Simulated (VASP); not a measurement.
# Ca3BiP (Pm-3m) in VASP: further runs

Aim: see how the results for Ca3BiP move with the level of theory and the settings. Levels: BLYP, PBEsol, LDA. Tasks: single point.

All numbers are computed with VASP 6.6.1; they aren't measurements. Logs are shortened: lines on timing, memory, paths and dates and some standing lists are left out, and cuts for length are marked.

**1. The cell of the first run**

The structure is cubic, space group Pm-3m (No. 221). The conventional cell has a = 5.417 Å, b = 5.417 Å, c = 5.417 Å, α = 90.00°, β = 90.00°, γ = 90.00°. Within 3.6 Å of Ca (site symmetry 4/mmm) lie 2 P at 2.71 Å. Bi (site symmetry m-3m) has 12 Ca at 3.83 Å and 8 P at 4.69 Å within 5.0 Å. P (site symmetry m-3m) has 6 Ca at 2.71 Å within 3.6 Å.

**2. Single point, BLYP**

The input, INCAR:

```
  PREC = Accurate
  ENCUT = 520
  EDIFF = 1E-6
  ISMEAR = -1
  SIGMA = 0.1
  LREAL = False
  LASPH = True
  NELM = 80
  ALGO = Normal
  ISIF = 2
  LWAVE = False
  LCHARG = False
  GGA = B5
  ALDAX = 1.0
  AGGAX = 1.0
  AGGAC = 1.0
  ALDAC = 0.0
  NBANDS = 33
```

The input, KPOINTS:

```
Automatic mesh
0
Gamma
  5 5 5
```

The input, POSCAR:

```
Ca3BiP
1.0
    5.4174660000      0.0000000000      0.0000000000
    0.0000000000      5.4174660000      0.0000000000
    0.0000000000      0.0000000000      5.4174660000
Ca Bi P
3 1 1
Direct
    0.0000000000      0.5000000000      0.5000000000
    0.5000000000      0.0000000000      0.5000000000
    0.5000000000      0.5000000000      0.0000000000
    0.0000000000      0.0000000000      0.0000000000
    0.5000000000      0.5000000000      0.5000000000
```

Potentials or basis: VASP PAW PBE potentials, release 64 (Ca_sv, Bi_d, P).

The run is started by

```
> cat potpaw_PBE.64/Ca_sv/POTCAR potpaw_PBE.64/Bi_d/POTCAR potpaw_PBE.64/P/POTCAR > POTCAR
> mpirun -np 1 vasp_std > vasp.out
```

OUTCAR:

```text
PREC = Accurate
   ENCUT = 520
   EDIFF = 1E-6
   ISMEAR = -1
   LREAL = False
   LASPH = True
   NELM = 80
   ISIF = 2
   GGA = B5

 ion  position               nearest neighbor table
   1  0.000  0.500  0.500-   5 2.71   5 2.71
   2  0.500  0.000  0.500-   5 2.71   5 2.71
   3  0.500  0.500  0.000-   5 2.71   5 2.71
   4  0.000  0.000  0.000-
   5  0.500  0.500  0.500-   1 2.71   2 2.71   3 2.71   3 2.71   2 2.71   1 2.71

  LATTYP: Found a simple cubic cell.
 ALAT       =     5.4174660000

  Lattice vectors:

 A1 = (   5.4174660000,   0.0000000000,   0.0000000000)
 A2 = (   0.0000000000,   5.4174660000,   0.0000000000)
 A3 = (   0.0000000000,   0.0000000000,   5.4174660000)

Analysis of symmetry for initial positions (statically):
=====================================================================
 Subroutine PRICEL returns:
 Original cell was already a primitive cell.

 Routine SETGRP: Setting up the symmetry group for a
 simple cubic supercell.

 Subroutine GETGRP returns: Found 48 space group operations
 (whereof 48 operations were pure point group operations)
 out of a pool of 48 trial point group operations.

The static configuration has the point symmetry O_h .

Analysis of symmetry for dynamics (positions and initial velocities):
=====================================================================
 Subroutine PRICEL returns:
 Original cell was already a primitive cell.

 Routine SETGRP: Setting up the symmetry group for a
 simple cubic supercell.

 Subroutine GETGRP returns: Found 48 space group operations
 (whereof 48 operations were pure point group operations)
 out of a pool of 48 trial point group operations.

The dynamic configuration has the point symmetry O_h .

 Subroutine INISYM returns: Found 48 space group operations
 (whereof 48 operations are pure point group operations),
 and found     1 'primitive' translations

----------------------------------------------------------------------------------------

                                     Primitive cell

  volume of cell :     158.9969

  direct lattice vectors                    reciprocal lattice vectors
     5.417466000  0.000000000  0.000000000     0.184588145  0.000000000  0.000000000
     0.000000000  5.417466000  0.000000000     0.000000000  0.184588145  0.000000000
     0.000000000  0.000000000  5.417466000     0.000000000  0.000000000  0.184588145

  length of vectors
     5.417466000  5.417466000  5.417466000     0.184588145  0.184588145  0.184588145

  position of ions in fractional coordinates (direct lattice)
     0.000000000  0.500000000  0.500000000
     0.500000000  0.000000000  0.500000000
     0.500000000  0.500000000  0.000000000
     0.000000000  0.000000000  0.000000000
     0.500000000  0.500000000  0.500000000

  ion indices of the primitive-cell ions
   primitive index   ion index
                 1           1
                 2           2
                 3           3
                 4           4
                 5           5

----------------------------------------------------------------------------------------

 KPOINTS: Automatic mesh

Automatic generation of k-mesh.
 Grid dimensions read from file:
 generate k-points for:    5    5    5

 Generating k-lattice:

  Cartesian coordinates                     Fractional coordinates (reciprocal lattice)
     0.036917629  0.000000000  0.000000000     0.200000000  0.000000000  0.000000000
     0.000000000  0.036917629  0.000000000     0.000000000  0.200000000  0.000000000
     0.000000000  0.000000000  0.036917629     0.000000000  0.000000000  0.200000000

  Length of vectors
     0.036917629  0.036917629  0.036917629

  Shift w.r.t. Gamma in fractional coordinates (k-lattice)
     0.000000000  0.000000000  0.000000000

 Subroutine IBZKPT returns following result:
 ===========================================

 Found     10 irreducible k-points:

 Following reciprocal coordinates:
            Coordinates               Weight
  0.000000  0.000000  0.000000      1.000000
  0.200000  0.000000  0.000000      6.000000
  0.400000  0.000000  0.000000      6.000000
  0.200000  0.200000  0.000000     12.000000
  0.400000  0.200000  0.000000     24.000000
  0.400000  0.400000  0.000000     12.000000
  0.200000  0.200000  0.200000      8.000000
  0.400000  0.200000  0.200000     24.000000
  0.400000  0.400000  0.200000     24.000000
  0.400000  0.400000  0.400000      8.000000
   k-points           NKPTS =     10   k-points in BZ     NKDIM =     10   number of bands    NBANDS=     33
   number of dos      NEDOS =    301   number of ions     NIONS =      5
   total plane-waves  NPLWV =  64000
   dimension x,y,z NGX =    40 NGY =   40 NGZ =   40
   dimension x,y,z NGXF=    80 NGYF=   80 NGZF=   80
   ions per type =               3   1   1
   NGX,Y,Z   is equivalent  to a cutoff of  12.27, 12.27, 12.27 a.u.
   NGXF,Y,Z  is equivalent  to a cutoff of  24.55, 24.55, 24.55 a.u.
 SYSTEM =  unknown system
   PREC   = accura    normal or accurate (medium, high low for compatibility)
   ISTART =      0    job   : 0-new  1-cont  2-samecut
   ICHARG =      2    charge: 1-file 2-atom 10-const
   ISPIN  =      1    spin polarized calculation?
   LNONCOLLINEAR =      F non collinear calculations
   LSORBIT =      F    spin-orbit coupling
   LASPH  =      T    aspherical Exc in radial PAW
   ENCUT  =  520.0 eV  38.22 Ry    6.18 a.u.  10.07 10.07 10.07*2*pi/ulx,y,z
   NELM   =     80;   NELMIN=  2; NELMDL= -5     # of ELM steps
   EDIFF  = 0.1E-05   stopping-criterion for ELM
   LREAL  =      F    real-space projection
   EDIFFG = 0.1E-04   stopping-criterion for IOM
   NSW    =      0    number of steps for IOM
   IBRION =     -1    ionic relax: 0-MD 1-quasi-New 2-CG
   NFREE  =      0    steps in history (QN), initial steepest desc. (CG)
   ISIF   =      2    stress and relaxation
   ISYM   =      2    0-nonsym 1-usesym 2-fastsym
   POTIM  = 0.5000    time-step for ionic-motion
   TEBEG  =    0.0;   TEEND  =   0.0 temperature during run
   PSTRESS=    0.0 pullay stress
   NELECT =      50.0000    total number of electrons
   NUPDOWN=      -1.0000    fix difference up-down
   EMIN   =  10.00;   EMAX   =-10.00  energy-range for DOS
   EFERMI =   0.00;   METHOD = LEGACY
   ISMEAR =    -1;   SIGMA  =   0.10  broadening in eV -4-tet -1-fermi 0-gaus
   EFERMI_NEDOS =   21; number of points for ismear=-14 and -15
   IALGO  =     38    algorithm
   IMIX   =      4    mixing-type and parameters
     AMIX     =   0.40;   BMIX     =  1.00
     AMIX_MAG =   1.60;   BMIX_MAG =  1.00
  volume/ion in A,a.u.               =      31.80       214.59
  Fermi-wavevector in a.u.,A,eV,Ry     =   1.113274  2.103782 16.862768  1.239378
  Thomas-Fermi vector in A             =   2.249857
   LORBIT       =      0    0 simple, 1 ext, 2 COOP (PROOUT), +10 PAW based schemes
   GGA     = B5    functional components
   LHFCALC =     F    Hartree Fock is set to
   AEXX    =    0.0000 exact exchange contribution
   IVDW    =     0    specifies the selected vdW correction
   LEPSILON=     F    determine dielectric tensor
   LRPA    =     F    only Hartree local field effects (RPA)
 non-spin polarized calculation
  energy-cutoff  :      520.00
  volume of cell :      159.00
 maximum number of plane-waves:      4337
   NGX = 21   NGY = 21   NGZ = 21

 number of electron      50.0000007 magnetization

 Free energy of the ion-electron system (eV)
  ---------------------------------------------------
  ext. energy  EPLUGINS =         0.00000000
  ---------------------------------------------------
  free energy    TOTEN  =       -17.10751331 eV

  energy without entropy =      -17.10394128  energy(sigma->0) =      -17.10572729

 E-fermi :   4.2164     XC(G=0):  -8.1149

 val. band max:        4.0170984043   @ k =   0.0000   0.0000   0.0000
 cond. band min:       4.2807433966   @ k =   0.0000   0.0000   0.0000
 fundamental gap:      0.2636449923
 Fermi energy:         4.2164358997

 k-point     1 :       0.0000    0.0000    0.0000
  band No.  band energies     occupation
      1     -37.3343      2.00000
      2     -37.3141      2.00000
      3     -37.3141      2.00000
      4     -18.5394      2.00000
      5     -18.5394      2.00000
      6     -18.5394      2.00000
[... 25 lines left out ...]
     32       7.2827      0.00000
     33       7.3084      0.00000

 k-point     2 :       0.2000    0.0000    0.0000
  band No.  band energies     occupation
      1     -37.3326      2.00000
      2     -37.3157      2.00000
      3     -37.3141      2.00000
      4     -18.5340      2.00000
      5     -18.5340      2.00000
      6     -18.5325      2.00000
[... 25 lines left out ...]
     32       7.0825      0.00000
     33       7.3290      0.00000

 k-point     3 :       0.4000    0.0000    0.0000
  band No.  band energies     occupation
      1     -37.3286      2.00000
      2     -37.3196      2.00000
      3     -37.3141      2.00000
      4     -18.5227      2.00000
      5     -18.5227      2.00000
      6     -18.5186      2.00000
[... 25 lines left out ...]
     32       6.7946      0.00000
     33       7.3404      0.00000

 k-point     4 :       0.2000    0.2000    0.0000
  band No.  band energies     occupation
      1     -37.3310      2.00000
      2     -37.3163      2.00000
      3     -37.3150      2.00000
      4     -18.5397      2.00000
      5     -18.5288      2.00000
      6     -18.5201      2.00000
[... 169 lines left out ...]
     32       6.9845      0.00000
     33       7.4101      0.00000

 k-point     9 :       0.4000    0.4000    0.2000
  band No.  band energies     occupation
      1     -37.3234      2.00000
      2     -37.3200      2.00000
      3     -37.3186      2.00000
      4     -18.5508      2.00000
      5     -18.5364      2.00000
      6     -18.5321      2.00000
[... 25 lines left out ...]
     32       7.0352      0.00000
     33       7.3362      0.00000

 k-point    10 :       0.4000    0.4000    0.4000
  band No.  band energies     occupation
      1     -37.3219      2.00000
      2     -37.3200      2.00000
      3     -37.3200      2.00000
      4     -18.5524      2.00000
      5     -18.5488      2.00000
      6     -18.5488      2.00000
[... 25 lines left out ...]
     32       6.7947      0.00000
     33       7.5648      0.00000

------------------------ aborting loop because EDIFF is reached ----------------------------------------

  FORCE on cell =-STRESS in cart. coord.  units (eV):
  Direction    XX          YY          ZZ          XY          YZ          ZX
  --------------------------------------------------------------------------------------
  -------------------------------------------------------------------------------------
  Total        1.3920877      1.3920877      1.3920877     -0.0000000      0.0000000     -0.0000000
  in kB       14.0277690     14.0277690     14.0277690     -0.0000000      0.0000000     -0.0000000
  external PRESSURE =      14.0277690 kB  Pullay stress =       0.0000000 kB

 VOLUME and BASIS-vectors are now :
 -----------------------------------------------------------------------------
  energy-cutoff  :      520.00
  volume of cell :      159.00
      direct lattice vectors                 reciprocal lattice vectors
     5.417466000  0.000000000  0.000000000     0.184588145  0.000000000  0.000000000
     0.000000000  5.417466000  0.000000000     0.000000000  0.184588145  0.000000000
     0.000000000  0.000000000  5.417466000     0.000000000  0.000000000  0.184588145

 POSITION                                       TOTAL-FORCE (eV/Angst)
 -----------------------------------------------------------------------------------
      0.00000      2.70873      2.70873         0.000000      0.000000      0.000000
      2.70873      0.00000      2.70873         0.000000      0.000000      0.000000
      2.70873      2.70873      0.00000         0.000000      0.000000      0.000000
      0.00000      0.00000      0.00000         0.000000      0.000000      0.000000
      2.70873      2.70873      2.70873         0.000000      0.000000      0.000000
 -----------------------------------------------------------------------------------
    total drift:                               -0.000000     -0.000000     -0.000000

  FREE ENERGIE OF THE ION-ELECTRON SYSTEM (eV)
  ---------------------------------------------------
  free  energy   TOTEN  =       -17.1075133083 eV

  energy  without entropy=      -17.1039412808  energy(sigma->0) =      -17.10572729
```

It took 69 s on 1 thread of Intel Xeon Platinum 8259CL at 2.50GHz (Skylake/Cascade Lake), shared host; peak memory 0.26 GiB.

Results:

| Property | Result |
| --- | --- |
| Free energy | -17.1075 eV |
| Pressure | 1.4 GPa |
| Band gap on the k mesh | 0.26 eV |

Caveat: the PAW data sets were made with another functional, which shifts forces and pressure a little; spin-orbit coupling is left out, which moves the levels of the heavy elements.

(Part 1 of 2 ends here.)
